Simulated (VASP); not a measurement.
# HfIr3 (Pm-3m) in VASP: phonons with r2SCAN

Aim: the phonons of HfIr3 with r2SCAN.

Everything below comes from runs of VASP 6.6.1. Logs are shortened: lines on timing, memory, paths and dates and some standing lists are left out, and cuts for length are marked.

## 1. The cell of the first run

Symmetry: Pm-3m, No. 221, cubic system. The conventional cell has a = 3.926 Å, b = 3.926 Å, c = 3.926 Å, α = 90.00°, β = 90.00°, γ = 90.00°. Within 3.7 Å of Hf (site symmetry m-3m) lie 12 Ir at 2.78 Å. Ir (site symmetry 4/mmm) has 4 Hf at 2.78 Å and 8 Ir at 2.78 Å within 3.7 Å.

## 2. Phonons, r2SCAN

INCAR reads:

```
PREC = Accurate
ENCUT = 520
EDIFF = 1E-8
ISMEAR = -1
SIGMA = 0.1
LREAL = F
LASPH = T
NELM = 80
ALGO = Normal
ISIF = 2
LWAVE = F
LCHARG = F
METAGGA = R2SCAN
LMIXTAU = T
IBRION = 6
NFREE = 2
POTIM = 0.015
NSW = 1
```

KPOINTS reads:

```
regular mesh
0
Gamma
  7 7 7
```

POSCAR reads:

```
HfIr3
1.0
    3.9260000000      0.0000000000      0.0000000000
    0.0000000000      3.9260000000      0.0000000000
    0.0000000000      0.0000000000      3.9260000000
Hf Ir
1 3
Direct
    0.0000000000      0.0000000000      0.0000000000
    0.0000000000      0.5000000000      0.5000000000
    0.5000000000      0.0000000000      0.5000000000
    0.5000000000      0.5000000000      0.0000000000
```

Potentials or basis: VASP PAW PBE potentials, release 64 (Hf_pv, Ir).

Started as:

```bash
$ cat potpaw_PBE.64/Hf_pv/POTCAR potpaw_PBE.64/Ir/POTCAR > POTCAR
$ mpirun -np 1 vasp_std > vasp.out
```

OUTCAR:

```text
PREC = Accurate
   ENCUT = 520
   EDIFF = 1E-8
   ISMEAR = -1
   LREAL = F
   LASPH = T
   NELM = 80
   ISIF = 2
   METAGGA = R2SCAN
   IBRION = 6
   NFREE = 2
   POTIM = 0.015
   NSW = 1

 ion  position               nearest neighbor table
   1  0.000  0.000  0.000-   2 2.78   3 2.78   4 2.78   2 2.78   3 2.78   2 2.78   4 2.78   2 2.78
                             3 2.78   4 2.78   3 2.78   4 2.78
   2  0.000  0.500  0.500-   1 2.78   3 2.78   4 2.78   1 2.78   4 2.78   1 2.78   3 2.78   1 2.78
                             3 2.78   4 2.78   4 2.78   3 2.78
   3  0.500  0.000  0.500-   1 2.78   2 2.78   4 2.78   1 2.78   4 2.78   2 2.78   4 2.78   4 2.78
                             1 2.78   2 2.78   1 2.78   2 2.78
   4  0.500  0.500  0.000-   1 2.78   2 2.78   3 2.78   2 2.78   3 2.78   1 2.78   3 2.78   3 2.78
                             1 2.78   2 2.78   2 2.78   1 2.78

  LATTYP: Found a simple cubic cell.
 ALAT       =     3.9260000000

  Lattice vectors:

 A1 = (   3.9260000000,   0.0000000000,   0.0000000000)
 A2 = (   0.0000000000,   3.9260000000,   0.0000000000)
 A3 = (   0.0000000000,   0.0000000000,   3.9260000000)

Analysis of symmetry for initial positions (statically):
=====================================================================
 Subroutine PRICEL returns:
 Original cell was already a primitive cell.

 Routine SETGRP: Setting up the symmetry group for a
 simple cubic supercell.

 Subroutine GETGRP returns: Found 48 space group operations
 (whereof 48 operations were pure point group operations)
 out of a pool of 48 trial point group operations.

The static configuration has the point symmetry O_h .

Analysis of symmetry for dynamics (positions and initial velocities):
=====================================================================
 Subroutine PRICEL returns:
 Original cell was already a primitive cell.

 Routine SETGRP: Setting up the symmetry group for a
 simple cubic supercell.

 Subroutine GETGRP returns: Found 48 space group operations
 (whereof 48 operations were pure point group operations)
 out of a pool of 48 trial point group operations.

The dynamic configuration has the point symmetry O_h .

 Subroutine INISYM returns: Found 48 space group operations
 (whereof 48 operations are pure point group operations),
 and found     1 'primitive' translations

----------------------------------------------------------------------------------------

                                     Primitive cell

  volume of cell :      60.5133

  direct lattice vectors                    reciprocal lattice vectors
     3.926000000  0.000000000  0.000000000     0.254712175  0.000000000  0.000000000
     0.000000000  3.926000000  0.000000000     0.000000000  0.254712175  0.000000000
     0.000000000  0.000000000  3.926000000     0.000000000  0.000000000  0.254712175

  length of vectors
     3.926000000  3.926000000  3.926000000     0.254712175  0.254712175  0.254712175

  position of ions in fractional coordinates (direct lattice)
     0.000000000  0.000000000  0.000000000
     0.000000000  0.500000000  0.500000000
     0.500000000  0.000000000  0.500000000
     0.500000000  0.500000000  0.000000000

  ion indices of the primitive-cell ions
   primitive index   ion index
                 1           1
                 2           2
                 3           3
                 4           4

----------------------------------------------------------------------------------------

 KPOINTS: regular mesh

Automatic generation of k-mesh.
 Grid dimensions read from file:
 generate k-points for:    7    7    7

 Generating k-lattice:

  Cartesian coordinates                     Fractional coordinates (reciprocal lattice)
     0.036387454  0.000000000  0.000000000     0.142857143  0.000000000  0.000000000
     0.000000000  0.036387454  0.000000000     0.000000000  0.142857143  0.000000000
     0.000000000  0.000000000  0.036387454     0.000000000  0.000000000  0.142857143

  Length of vectors
     0.036387454  0.036387454  0.036387454

  Shift w.r.t. Gamma in fractional coordinates (k-lattice)
     0.000000000  0.000000000  0.000000000

 Subroutine IBZKPT returns following result:
 ===========================================

 Found     20 irreducible k-points:

 Following reciprocal coordinates:
            Coordinates               Weight
  0.000000  0.000000  0.000000      1.000000
  0.142857  0.000000  0.000000      6.000000
  0.285714  0.000000  0.000000      6.000000
  0.428571  0.000000  0.000000      6.000000
  0.142857  0.142857  0.000000     12.000000
  0.285714  0.142857  0.000000     24.000000
[... 12 lines left out ...]
  0.428571  0.428571  0.285714     24.000000
  0.428571  0.428571  0.428571      8.000000
   k-points           NKPTS =     20   k-points in BZ     NKDIM =     20   number of bands    NBANDS=     22
   number of dos      NEDOS =    301   number of ions     NIONS =      4
   total plane-waves  NPLWV =  27000
   dimension x,y,z NGX =    30 NGY =   30 NGZ =   30
   dimension x,y,z NGXF=    60 NGYF=   60 NGZF=   60
   ions per type =               1   3
   NGX,Y,Z   is equivalent  to a cutoff of  12.70, 12.70, 12.70 a.u.
   NGXF,Y,Z  is equivalent  to a cutoff of  25.41, 25.41, 25.41 a.u.
 SYSTEM =  unknown system
   PREC   = accura    normal or accurate (medium, high low for compatibility)
   ISTART =      0    job   : 0-new  1-cont  2-samecut
   ICHARG =      2    charge: 1-file 2-atom 10-const
   ISPIN  =      1    spin polarized calculation?
   LNONCOLLINEAR =      F non collinear calculations
   LSORBIT =      F    spin-orbit coupling
   LASPH  =      T    aspherical Exc in radial PAW
   ENCUT  =  520.0 eV  38.22 Ry    6.18 a.u.   7.30  7.30  7.30*2*pi/ulx,y,z
   NELM   =     80;   NELMIN=  2; NELMDL= -5     # of ELM steps
   EDIFF  = 0.1E-07   stopping-criterion for ELM
   LREAL  =      F    real-space projection
   EDIFFG = 0.1E-06   stopping-criterion for IOM
   NSW    =     85    number of steps for IOM
   IBRION =      6    ionic relax: 0-MD 1-quasi-New 2-CG
   NFREE  =      2    steps in history (QN), initial steepest desc. (CG)
   ISIF   =      2    stress and relaxation
   ISYM   =      2    0-nonsym 1-usesym 2-fastsym
   POTIM  = 0.0150    time-step for ionic-motion
   TEBEG  =    0.0;   TEEND  =   0.0 temperature during run
   PSTRESS=    0.0 pullay stress
   NELECT =      37.0000    total number of electrons
   NUPDOWN=      -1.0000    fix difference up-down
   EMIN   =  10.00;   EMAX   =-10.00  energy-range for DOS
   EFERMI =   0.00;   METHOD = LEGACY
   ISMEAR =    -1;   SIGMA  =   0.10  broadening in eV -4-tet -1-fermi 0-gaus
   EFERMI_NEDOS =   21; number of points for ismear=-14 and -15
   IALGO  =     38    algorithm
   IMIX   =      4    mixing-type and parameters
     AMIX     =   0.40;   BMIX     =  1.00
     AMIX_MAG =   1.60;   BMIX_MAG =  1.00
  volume/ion in A,a.u.               =      15.13       102.09
  Fermi-wavevector in a.u.,A,eV,Ry     =   1.389500  2.625774 26.268895  1.930709
  Thomas-Fermi vector in A             =   2.513524
   LORBIT       =      0    0 simple, 1 ext, 2 COOP (PROOUT), +10 PAW based schemes
   METAGGA = R2SCAN    functional components
   LHFCALC =     F    Hartree Fock is set to
   AEXX    =    0.0000 exact exchange contribution
   IVDW    =     0    specifies the selected vdW correction
   LEPSILON=     F    determine dielectric tensor
   LRPA    =     F    only Hartree local field effects (RPA)
 finite differences with symmetry
 non-spin polarized calculation
  energy-cutoff  :      520.00
  volume of cell :       60.51
 maximum number of plane-waves:      1647
 NGX is ok and might be reduce to    30
   NGX = 15   NGY = 15   NGZ = 15

--------------------------------------- Ionic step        1  -------------------------------------------

 number of electron      36.9999994 magnetization

 Free energy of the ion-electron system (eV)
  ---------------------------------------------------
  ext. energy  EPLUGINS =         0.00000000
  ---------------------------------------------------
  free energy    TOTEN  =      -205.85255134 eV

  energy without entropy =     -205.76778426  energy(sigma->0) =     -205.81016780

------------------------ aborting loop because EDIFF is reached ----------------------------------------

  FORCE on cell =-STRESS in cart. coord.  units (eV):
  Direction    XX          YY          ZZ          XY          YZ          ZX
  --------------------------------------------------------------------------------------
  -------------------------------------------------------------------------------------
  Total        1.5487655      1.5487655      1.5487655      0.0000000      0.0000000     -0.0000000
  in kB       41.0058064     41.0058064     41.0058064      0.0000000      0.0000000     -0.0000000
  external PRESSURE =      41.0058064 kB  Pullay stress =       0.0000000 kB
[... 213 lines left out ...]
  energy  without entropy=     -205.7663470166  energy(sigma->0) =     -205.80872376

--------------------------------------- Ionic step        7  -------------------------------------------

 number of electron      36.9999995 magnetization

 Free energy of the ion-electron system (eV)
  ---------------------------------------------------
  ext. energy  EPLUGINS =         0.00000000
  ---------------------------------------------------
  free energy    TOTEN  =      -205.85110046 eV

  energy without entropy =     -205.76634694  energy(sigma->0) =     -205.80872370

 E-fermi :   8.2905     XC(G=0): -14.7101

 val. band max:        8.2695756715   @ k =   0.1429   0.1429   0.2857
 cond. band min:       8.4021130262   @ k =   0.0000   0.1429   0.1429
 fundamental gap:      0.1325373546
 Fermi energy:         8.2905353361

 k-point     1 :       0.0000    0.0000    0.0000
  band No.  band energies     occupation
      1     -22.8113      2.00000
      2     -22.8113      2.00000
      3     -22.8112      2.00000
      4      -1.6627      2.00000
      5       1.6290      2.00000
      6       1.6464      2.00000
[... 574 lines left out ...]
      6       2.4185      2.00000
[... 14 lines left out ...]
     21      11.4033      0.00000
     22      11.4043      0.00000

 [... further k-points ...]
[... 5 lines left out ...]
  --------------------------------------------------------------------------------------
  -------------------------------------------------------------------------------------
  Total        1.5541050      1.5545508      1.5569008      0.0000000      0.0000000      0.0000000
  in kB       41.1471792     41.1589808     41.2212014      0.0000000      0.0000000      0.0000000
  external PRESSURE =      41.1757871 kB  Pullay stress =       0.0000000 kB
[... 19 lines left out ...]
  FREE ENERGIE OF THE ION-ELECTRON SYSTEM (eV)
  ---------------------------------------------------
  free  energy   TOTEN  =      -205.8511004589 eV

  energy  without entropy=     -205.7663469380  energy(sigma->0) =     -205.80872370

 INTERNAL STRAIN TENSORS FROM DISPLACED ATOMS
 ============================================

 INTERNAL STRAIN TENSOR FOR ION    1 for displacements in x,y,z  (eV/Angst):
          X           Y           Z          XY          YZ          ZX
  --------------------------------------------------------------------------------
  x     0.00000     0.00000     0.00000     0.00000     0.00000     0.00000
  y     0.00000     0.00000     0.00000     0.00000     0.00000     0.00000
  z     0.00000     0.00000     0.00000     0.00000     0.00000     0.00000

 INTERNAL STRAIN TENSOR FOR ION    4 for displacements in x,y,z  (eV/Angst):
          X           Y           Z          XY          YZ          ZX
  --------------------------------------------------------------------------------
  x     0.00000     0.00000     0.00000     0.00000     0.00000     0.00000
  y     0.00000     0.00000     0.00000     0.00000     0.00000     0.00000
  z     0.00000     0.00000     0.00000     0.00000     0.00000     0.00000

 Eigenvectors and eigenvalues of the dynamical matrix
 ----------------------------------------------------

   1 f  =    5.456275 THz    34.282787 2PiTHz  182.001745 cm-1    22.565330 meV
             X         Y         Z           dx          dy          dz
      0.000000  0.000000  0.000000    -0.015191    0.013245   -0.557509
      0.000000  1.963000  1.963000    -0.012233   -0.011715    0.493119
      1.963000  0.000000  1.963000     0.013437    0.010665    0.493119
      1.963000  1.963000  0.000000     0.013437   -0.011715   -0.448939

   2 f  =    5.456275 THz    34.282787 2PiTHz  182.001745 cm-1    22.565330 meV
             X         Y         Z           dx          dy          dz
      0.000000  0.000000  0.000000    -0.348045   -0.435989   -0.000874
      0.000000  1.963000  1.963000    -0.280266    0.385634    0.000773
      1.963000  0.000000  1.963000     0.307847   -0.351084    0.000773
      1.963000  1.963000  0.000000     0.307847    0.385634   -0.000704
[... 64 lines left out ...]
  12 f/i=    0.000575 THz     0.003612 2PiTHz    0.019175 cm-1     0.002377 meV
             X         Y         Z           dx          dy          dz
      0.000000  0.000000  0.000000    -0.467364    0.134281   -0.002969
      0.000000  1.963000  1.963000    -0.484819    0.139316   -0.003080
      1.963000  0.000000  1.963000    -0.484887    0.139297   -0.003080
      1.963000  1.963000  0.000000    -0.484887    0.139316   -0.003080

 ELASTIC MODULI CONTR FROM IONIC RELAXATION (kBar)
 Direction    XX          YY          ZZ          XY          YZ          ZX
 --------------------------------------------------------------------------------
 XX           0.0000      0.0000      0.0000      0.0000      0.0000      0.0000
 YY           0.0000      0.0000      0.0000      0.0000      0.0000      0.0000
 ZZ           0.0000      0.0000      0.0000      0.0000      0.0000      0.0000
 XY           0.0000      0.0000      0.0000      0.0000      0.0000      0.0000
 YZ           0.0000      0.0000      0.0000      0.0000      0.0000      0.0000
 ZX           0.0000      0.0000      0.0000      0.0000      0.0000      0.0000
 --------------------------------------------------------------------------------
```

Run time: 14 min. Hardware: 1 thread of Intel Xeon Platinum 8559C (Emerald Rapids), shared host; peak memory 0.27 GiB.

What came out:

* Highest phonon frequency at Γ: 182 cm⁻¹

Phonon frequencies in cm⁻¹ (negative: imaginary):
```csv
q point,frequencies
"(0.000, 0.000, 0.000)",0 0 0 136 136 136 143 143 143 182 182 182
```

Caveat: the cell stands under pressure or tension, which shifts response properties; the PAW data sets were made with another functional, which shifts forces and pressure a little; spin-orbit coupling is left out, which moves the levels of the heavy elements.
